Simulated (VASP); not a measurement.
# Mn3GeC (Pm-3m) in VASP: single point with PBEsol

Aim: the single point of Mn3GeC with PBEsol.

Everything below comes from runs of VASP 6.6.1. Logs are shortened: lines on timing, memory, paths and dates and some standing lists are left out, and cuts for length are marked.

### 1 The cell of the first run

It takes space group Pm-3m (No. 221, cubic). The conventional cell has a = 3.831 Å, b = 3.831 Å, c = 3.831 Å, α = 90.00°, β = 90.00°, γ = 90.00°. Mn (site symmetry 4/mmm) has 2 C at 1.92 Å within 2.5 Å. Within 3.6 Å of Ge (site symmetry m-3m) lie 12 Mn at 2.71 Å and 8 C at 3.32 Å. C (site symmetry m-3m) has 6 Mn at 1.92 Å within 2.5 Å.

### 2 Single point, PBEsol, collinear spin, ferromagnetic start

File INCAR:

```
PREC = Accurate ; ENCUT = 520
EDIFF = 1E-6 ; ISMEAR = -1
SIGMA = 0.1 ; LREAL = False
LASPH = True ; NELM = 150
ALGO = Normal ; ISIF = 2
LWAVE = False ; LCHARG = True
ISPIN = 2 ; MAGMOM = 0.9 0.9 0.9 0 0
LORBIT = 11 ; LMAXMIX = 4
GGA = PS ; LELF = True
LVHAR = True ; NBANDS = 40
```

File KPOINTS:

```
Automatic mesh
0
Gamma
  10 10 10
```

File POSCAR:

```
Mn3GeC
1.0
    3.8312956200      0.0000000000      0.0000000000
    0.0000000000      3.8312956200      0.0000000000
    0.0000000000      0.0000000000      3.8312956200
Mn Ge C
3 1 1
Direct
    0.5000000000      0.0000000000      0.5000000000
    0.0000000000      0.5000000000      0.5000000000
    0.5000000000      0.5000000000      0.0000000000
    0.0000000000      0.0000000000      0.0000000000
    0.5000000000      0.5000000000      0.5000000000
```

Potentials or basis: VASP PAW PBE potentials, release 64 (Mn_pv, Ge_d, C).

Started as:

```sh
$ cat potpaw_PBE.64/Mn_pv/POTCAR potpaw_PBE.64/Ge_d/POTCAR potpaw_PBE.64/C/POTCAR > POTCAR
$ mpirun -np 1 vasp_std > vasp.out
```

OUTCAR:

```text
PREC = Accurate
   ENCUT = 520
   EDIFF = 1E-6
   ISMEAR = -1
   LREAL = False
   LASPH = True
   NELM = 150
   ISIF = 2
   ISPIN = 2
   LORBIT = 11
   GGA = PS

 ion  position               nearest neighbor table
   1  0.500  0.000  0.500-   5 1.92   5 1.92   4 2.71   2 2.71   3 2.71   4 2.71   2 2.71   3 2.71
                             3 2.71   3 2.71   2 2.71   4 2.71   4 2.71   2 2.71
   2  0.000  0.500  0.500-   5 1.92   5 1.92   4 2.71   1 2.71   3 2.71   4 2.71   1 2.71   4 2.71
                             4 2.71   1 2.71   3 2.71   3 2.71   3 2.71   1 2.71
   3  0.500  0.500  0.000-   5 1.92   5 1.92   4 2.71   1 2.71   1 2.71   2 2.71   2 2.71   1 2.71
                             4 2.71   1 2.71   2 2.71   4 2.71   2 2.71   4 2.71
   4  0.000  0.000  0.000-   1 2.71   2 2.71   3 2.71   1 2.71   2 2.71   2 2.71   3 2.71   2 2.71
                             1 2.71   3 2.71   1 2.71   3 2.71
   5  0.500  0.500  0.500-   1 1.92   2 1.92   3 1.92   3 1.92   1 1.92   2 1.92

  LATTYP: Found a simple cubic cell.
 ALAT       =     3.8312956200

  Lattice vectors:

 A1 = (   3.8312956200,   0.0000000000,   0.0000000000)
 A2 = (   0.0000000000,   3.8312956200,   0.0000000000)
 A3 = (   0.0000000000,   0.0000000000,   3.8312956200)

Analysis of symmetry for initial positions (statically):
=====================================================================
 Subroutine PRICEL returns:
 Original cell was already a primitive cell.

 Routine SETGRP: Setting up the symmetry group for a
 simple cubic supercell.

 Subroutine GETGRP returns: Found 48 space group operations
 (whereof 48 operations were pure point group operations)
 out of a pool of 48 trial point group operations.

The static configuration has the point symmetry O_h .

Analysis of symmetry for dynamics (positions and initial velocities):
=====================================================================
 Subroutine PRICEL returns:
 Original cell was already a primitive cell.

 Routine SETGRP: Setting up the symmetry group for a
 simple cubic supercell.

 Subroutine GETGRP returns: Found 48 space group operations
 (whereof 48 operations were pure point group operations)
 out of a pool of 48 trial point group operations.

The dynamic configuration has the point symmetry O_h .

Analysis of structural, dynamic, and magnetic symmetry:
=====================================================================
 Subroutine PRICEL returns:
 Original cell was already a primitive cell.

 Routine SETGRP: Setting up the symmetry group for a
 simple cubic supercell.

 Subroutine GETGRP returns: Found 48 space group operations
 (whereof 48 operations were pure point group operations)
 out of a pool of 48 trial point group operations.

The overall configuration has the point symmetry O_h .

 Subroutine INISYM returns: Found 48 space group operations
 (whereof 48 operations are pure point group operations),
 and found     1 'primitive' translations

----------------------------------------------------------------------------------------

                                     Primitive cell

  volume of cell :      56.2389

  direct lattice vectors                    reciprocal lattice vectors
     3.831295620  0.000000000  0.000000000     0.261008311  0.000000000  0.000000000
     0.000000000  3.831295620  0.000000000     0.000000000  0.261008311  0.000000000
     0.000000000  0.000000000  3.831295620     0.000000000  0.000000000  0.261008311

  length of vectors
     3.831295620  3.831295620  3.831295620     0.261008311  0.261008311  0.261008311

  position of ions in fractional coordinates (direct lattice)
     0.500000000  0.000000000  0.500000000
     0.000000000  0.500000000  0.500000000
     0.500000000  0.500000000  0.000000000
     0.000000000  0.000000000  0.000000000
     0.500000000  0.500000000  0.500000000

  ion indices of the primitive-cell ions
   primitive index   ion index
                 1           1
                 2           2
                 3           3
                 4           4
                 5           5
[... 24 lines left out ...]

 Found     56 irreducible k-points:

 Following reciprocal coordinates:
            Coordinates               Weight
  0.000000  0.000000  0.000000      1.000000
  0.100000  0.000000  0.000000      6.000000
  0.200000  0.000000  0.000000      6.000000
  0.300000  0.000000  0.000000      6.000000
  0.400000  0.000000  0.000000      6.000000
  0.500000  0.000000  0.000000      3.000000
[... 16 lines left out ...]
  0.200000  0.100000  0.100000     24.000000
  0.300000  0.100000  0.100000     24.000000
 [... further k-points ...]
   k-points           NKPTS =     56   k-points in BZ     NKDIM =     56   number of bands    NBANDS=     40
   number of dos      NEDOS =    301   number of ions     NIONS =      5
   total plane-waves  NPLWV =  21952
   dimension x,y,z NGX =    28 NGY =   28 NGZ =   28
   dimension x,y,z NGXF=    56 NGYF=   56 NGZF=   56
   ions per type =               3   1   1
   NGX,Y,Z   is equivalent  to a cutoff of  12.15, 12.15, 12.15 a.u.
   NGXF,Y,Z  is equivalent  to a cutoff of  24.30, 24.30, 24.30 a.u.
 SYSTEM =  unknown system
   PREC   = accura    normal or accurate (medium, high low for compatibility)
   ISTART =      0    job   : 0-new  1-cont  2-samecut
   ICHARG =      2    charge: 1-file 2-atom 10-const
   ISPIN  =      2    spin polarized calculation?
   LNONCOLLINEAR =      F non collinear calculations
   LSORBIT =      F    spin-orbit coupling
   LASPH  =      T    aspherical Exc in radial PAW
   ENCUT  =  520.0 eV  38.22 Ry    6.18 a.u.   7.12  7.12  7.12*2*pi/ulx,y,z
   NELM   =    150;   NELMIN=  2; NELMDL= -5     # of ELM steps
   EDIFF  = 0.1E-05   stopping-criterion for ELM
   LREAL  =      F    real-space projection
   EDIFFG = 0.1E-04   stopping-criterion for IOM
   NSW    =      0    number of steps for IOM
   IBRION =     -1    ionic relax: 0-MD 1-quasi-New 2-CG
   NFREE  =      0    steps in history (QN), initial steepest desc. (CG)
   ISIF   =      2    stress and relaxation
   ISYM   =      2    0-nonsym 1-usesym 2-fastsym
   POTIM  = 0.5000    time-step for ionic-motion
   TEBEG  =    0.0;   TEEND  =   0.0 temperature during run
   PSTRESS=    0.0 pullay stress
   NELECT =      57.0000    total number of electrons
   NUPDOWN=      -1.0000    fix difference up-down
   EMIN   =  10.00;   EMAX   =-10.00  energy-range for DOS
   EFERMI =   0.00;   METHOD = LEGACY
   ISMEAR =    -1;   SIGMA  =   0.10  broadening in eV -4-tet -1-fermi 0-gaus
   EFERMI_NEDOS =   21; number of points for ismear=-14 and -15
   IALGO  =     38    algorithm
   IMIX   =      4    mixing-type and parameters
     AMIX     =   0.40;   BMIX     =  1.00
     AMIX_MAG =   1.60;   BMIX_MAG =  1.00
  volume/ion in A,a.u.               =      11.25        75.90
  Fermi-wavevector in a.u.,A,eV,Ry     =   1.644450  3.107561 36.793109  2.704217
  Thomas-Fermi vector in A             =   2.734414
   LORBIT       =     11    0 simple, 1 ext, 2 COOP (PROOUT), +10 PAW based schemes
   GGA     = PS    functional components
   LHFCALC =     F    Hartree Fock is set to
   AEXX    =    0.0000 exact exchange contribution
   IVDW    =     0    specifies the selected vdW correction
   LEPSILON=     F    determine dielectric tensor
   LRPA    =     F    only Hartree local field effects (RPA)
 spin polarized calculation
  energy-cutoff  :      520.00
  volume of cell :       56.24
 maximum number of plane-waves:      1529
   NGX = 15   NGY = 15   NGZ = 15

 number of electron      56.9999998 magnetization       3.1146654

 Free energy of the ion-electron system (eV)
  ---------------------------------------------------
  ext. energy  EPLUGINS =         0.00000000
  ---------------------------------------------------
  free energy    TOTEN  =       -44.24768268 eV

  energy without entropy =      -44.12057177  energy(sigma->0) =      -44.18412723

 E-fermi :   9.3611     XC(G=0): -13.2727

 val. band max:        9.3501635876   @ k =   0.4000   0.3000   0.2000
 cond. band min:       9.3675815034   @ k =   0.3000   0.3000   0.0000
 fundamental gap:      0.0174179157
 Fermi energy:         9.3610777305

 spin component 1

 k-point     1 :       0.0000    0.0000    0.0000
  band No.  band energies     occupation
      1     -39.2139      1.00000
      2     -39.2139      1.00000
      3     -39.2139      1.00000
      4     -39.0586      1.00000
      5     -39.0586      1.00000
      6     -39.0586      1.00000
[... 1021 lines left out ...]
     39      17.6004      0.00000
     40      17.7794      0.00000

 [... further k-points ...]

 spin component 2

 k-point     1 :       0.0000    0.0000    0.0000
  band No.  band energies     occupation
      1     -38.2744      1.00000
      2     -38.2744      1.00000
      3     -38.2744      1.00000
      4     -37.7355      1.00000
      5     -37.7355      1.00000
      6     -37.7355      1.00000
[... 1021 lines left out ...]
     39      17.9181      0.00000
     40      18.0836      0.00000

 [... further k-points ...]

------------------------ aborting loop because EDIFF is reached ----------------------------------------

  FORCE on cell =-STRESS in cart. coord.  units (eV):
  Direction    XX          YY          ZZ          XY          YZ          ZX
  --------------------------------------------------------------------------------------
  -------------------------------------------------------------------------------------
  Total       -5.1041980     -5.1041980     -5.1041980      0.0000000      0.0000000     -0.0000000
  in kB     -145.4122862   -145.4122862   -145.4122862      0.0000000      0.0000000     -0.0000000
  external PRESSURE =    -145.4122862 kB  Pullay stress =       0.0000000 kB

 VOLUME and BASIS-vectors are now :
 -----------------------------------------------------------------------------
  energy-cutoff  :      520.00
  volume of cell :       56.24
      direct lattice vectors                 reciprocal lattice vectors
     3.831295620  0.000000000  0.000000000     0.261008311  0.000000000  0.000000000
     0.000000000  3.831295620  0.000000000     0.000000000  0.261008311  0.000000000
     0.000000000  0.000000000  3.831295620     0.000000000  0.000000000  0.261008311

 POSITION                                       TOTAL-FORCE (eV/Angst)
 -----------------------------------------------------------------------------------
      1.91565      0.00000      1.91565         0.000000      0.000000      0.000000
      0.00000      1.91565      1.91565         0.000000      0.000000      0.000000
      1.91565      1.91565      0.00000         0.000000      0.000000      0.000000
      0.00000      0.00000      0.00000         0.000000      0.000000      0.000000
      1.91565      1.91565      1.91565         0.000000      0.000000      0.000000
 -----------------------------------------------------------------------------------
    total drift:                                0.000000      0.000000      0.000000

  FREE ENERGIE OF THE ION-ELECTRON SYSTEM (eV)
  ---------------------------------------------------
  free  energy   TOTEN  =       -44.2476826764 eV

  energy  without entropy=      -44.1205717746  energy(sigma->0) =      -44.18412723

 total charge

# of ion       s       p       d       tot
------------------------------------------
    1        0.316   6.372   5.258  11.946
    2        0.316   6.372   5.258  11.946
    3        0.316   6.372   5.258  11.946
    4        1.069   1.161  10.075  12.305
    5        0.896   1.590   0.000   2.486
--------------------------------------------------
tot          2.914  21.865  25.849  50.628

 magnetization (x)

# of ion       s       p       d       tot
------------------------------------------
    1        0.000   0.001   1.101   1.103
    2        0.000   0.001   1.101   1.103
    3        0.000   0.001   1.101   1.103
    4       -0.016  -0.096   0.008  -0.105
    5       -0.011  -0.083   0.000  -0.093
--------------------------------------------------
tot         -0.025  -0.176   3.312   3.111
```

Wall time 4.3 min (1 thread of Intel Xeon Platinum 8259CL at 2.50GHz (Skylake/Cascade Lake), shared host); peak memory 0.3 GiB.

Results:

```yaml
Free_energy: -44.2477 eV
Pressure: -14.5 GPa
Net_moment: 3.11 μB per cell
Site_moments: Mn +1.10; Ge -0.10; C -0.09 μB
Valence_electrons_inside_the_program's_atomic_spheres: Mn 11.95; Ge 12.30; C 2.49
```

Caveat: the cell stands under tension; the PAW data sets were made with another functional, which shifts forces and pressure a little.
